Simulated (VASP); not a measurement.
# BeS: RPA energy

BeS, F-43m (no. 216), 2 atoms in the cell. PBE, RPA; PAW potentials S_GW, Be_GW (PBE set).

Procedure: four steps.

## Input

INCAR.step1:
```
SYSTEM = BeS
ISMEAR   = 0              ! smearing method
SIGMA    = 0.05           ! smearing width, eV
EDIFF    = 1E-8           ! SCF threshold, eV
PREC     = Accurate       ! precision mode
LASPH    = .True.         ! aspherical terms in the spheres
LREAL    = .False.        ! projectors in reciprocal space
LCHARG   = .False.        ! write CHGCAR
ENCUT    = 300            ! plane-wave cutoff, eV
GGA      = PE             ! functional
LWAVE    = .True.         ! write WAVECAR
ALGO     = Normal         ! electronic algorithm
```

INCAR.step2, as INCAR.step1 but for:
```
- LWAVE = .True.
- ALGO = Normal
+ ALGO = Eigenval
+ NELM = 1
+ LWAVE = .False.
+ PRECFOCK = Fast
+ LHFCALC = .True.
+ AEXX = 1.0
+ ALDAC = 0.0
+ AGGAC = 0.0
```

INCAR.step3:
```
SYSTEM = BeS
ISMEAR   = 0              ! smearing method
SIGMA    = 0.05           ! smearing width, eV
EDIFF    = 1E-8           ! SCF threshold, eV
PREC     = Accurate       ! precision mode
LASPH    = .True.         ! aspherical terms in the spheres
LREAL    = .False.        ! projectors in reciprocal space
LCHARG   = .False.        ! write CHGCAR
ENCUT    = 300            ! plane-wave cutoff, eV
GGA      = PE             ! functional
ALGO     = Exact          ! electronic algorithm
NELM     = 1              ! most SCF steps
NBANDS   = 347            ! bands
LWAVE    = .True.         ! write WAVECAR
```

INCAR.step4, as INCAR.step3 but for:
```
- ALGO = Exact
- NELM = 1
- NBANDS = 347
- LWAVE = .True.
+ ALGO = ACFDT
+ NOMEGA = 12
+ NBANDS = 348
+ LWAVE = .False.
+ PRECFOCK = Fast
+ ESF_SPLINES = .True.
```

KPOINTS:
```
k-points
0
Gamma
  3 3 3
```

POSCAR:
```
BeS
1.0
    0.0000000000      2.4250000000      2.4250000000
    2.4250000000      0.0000000000      2.4250000000
    2.4250000000      2.4250000000      0.0000000000
S Be
1 1
Direct
    0.7500000000      0.7500000000      0.7500000000
    0.0000000000      0.0000000000      0.0000000000
```

Commands (each step's output is kept before the next begins):
```
cat potpaw_PBE.64/S_GW/POTCAR potpaw_PBE.64/Be_GW/POTCAR > POTCAR
cp INCAR.step1 INCAR
mpirun -np 4 vasp_std > vasp.out
cp INCAR.step2 INCAR
mpirun -np 4 vasp_std > vasp.out
cp INCAR.step3 INCAR
mpirun -np 4 vasp_std > vasp.out
cp INCAR.step4 INCAR
mpirun -np 4 vasp_std > vasp.out
```

## Result

- RPA correlation energy, extrapolated (eV): -12.261
- RPA correlation energy without the interpolated long-wave part (eV): -12.092
- Correlation energy at the largest cutoff (eV): -11.506
- Total energy with exact exchange and no correlation (eV): -15.602
- Total energy in the RPA (eV): -27.862
- Gap of the starting orbitals on the mesh (eV): 3.80

Correlation energy against the response cutoff (eV per cell); the program extrapolates from these:

| ENCUTGW (eV) | Correlation energy |
|---|---|
| 200 | -11.51 |
| 190.5 | -11.45 |
| 181.4 | -11.39 |
| 172.8 | -11.32 |
| 164.5 | -11.25 |
| 156.7 | -11.17 |
| 149.2 | -11.09 |
| 142.1 | -11 |

Limits: The cell's absolute correlation energy isn't converged; only differences at like settings carry meaning.

VASP 6.6.1 took 10 s on 4 cores (Intel Xeon 6975P-C (Granite Rapids)), a shared host.
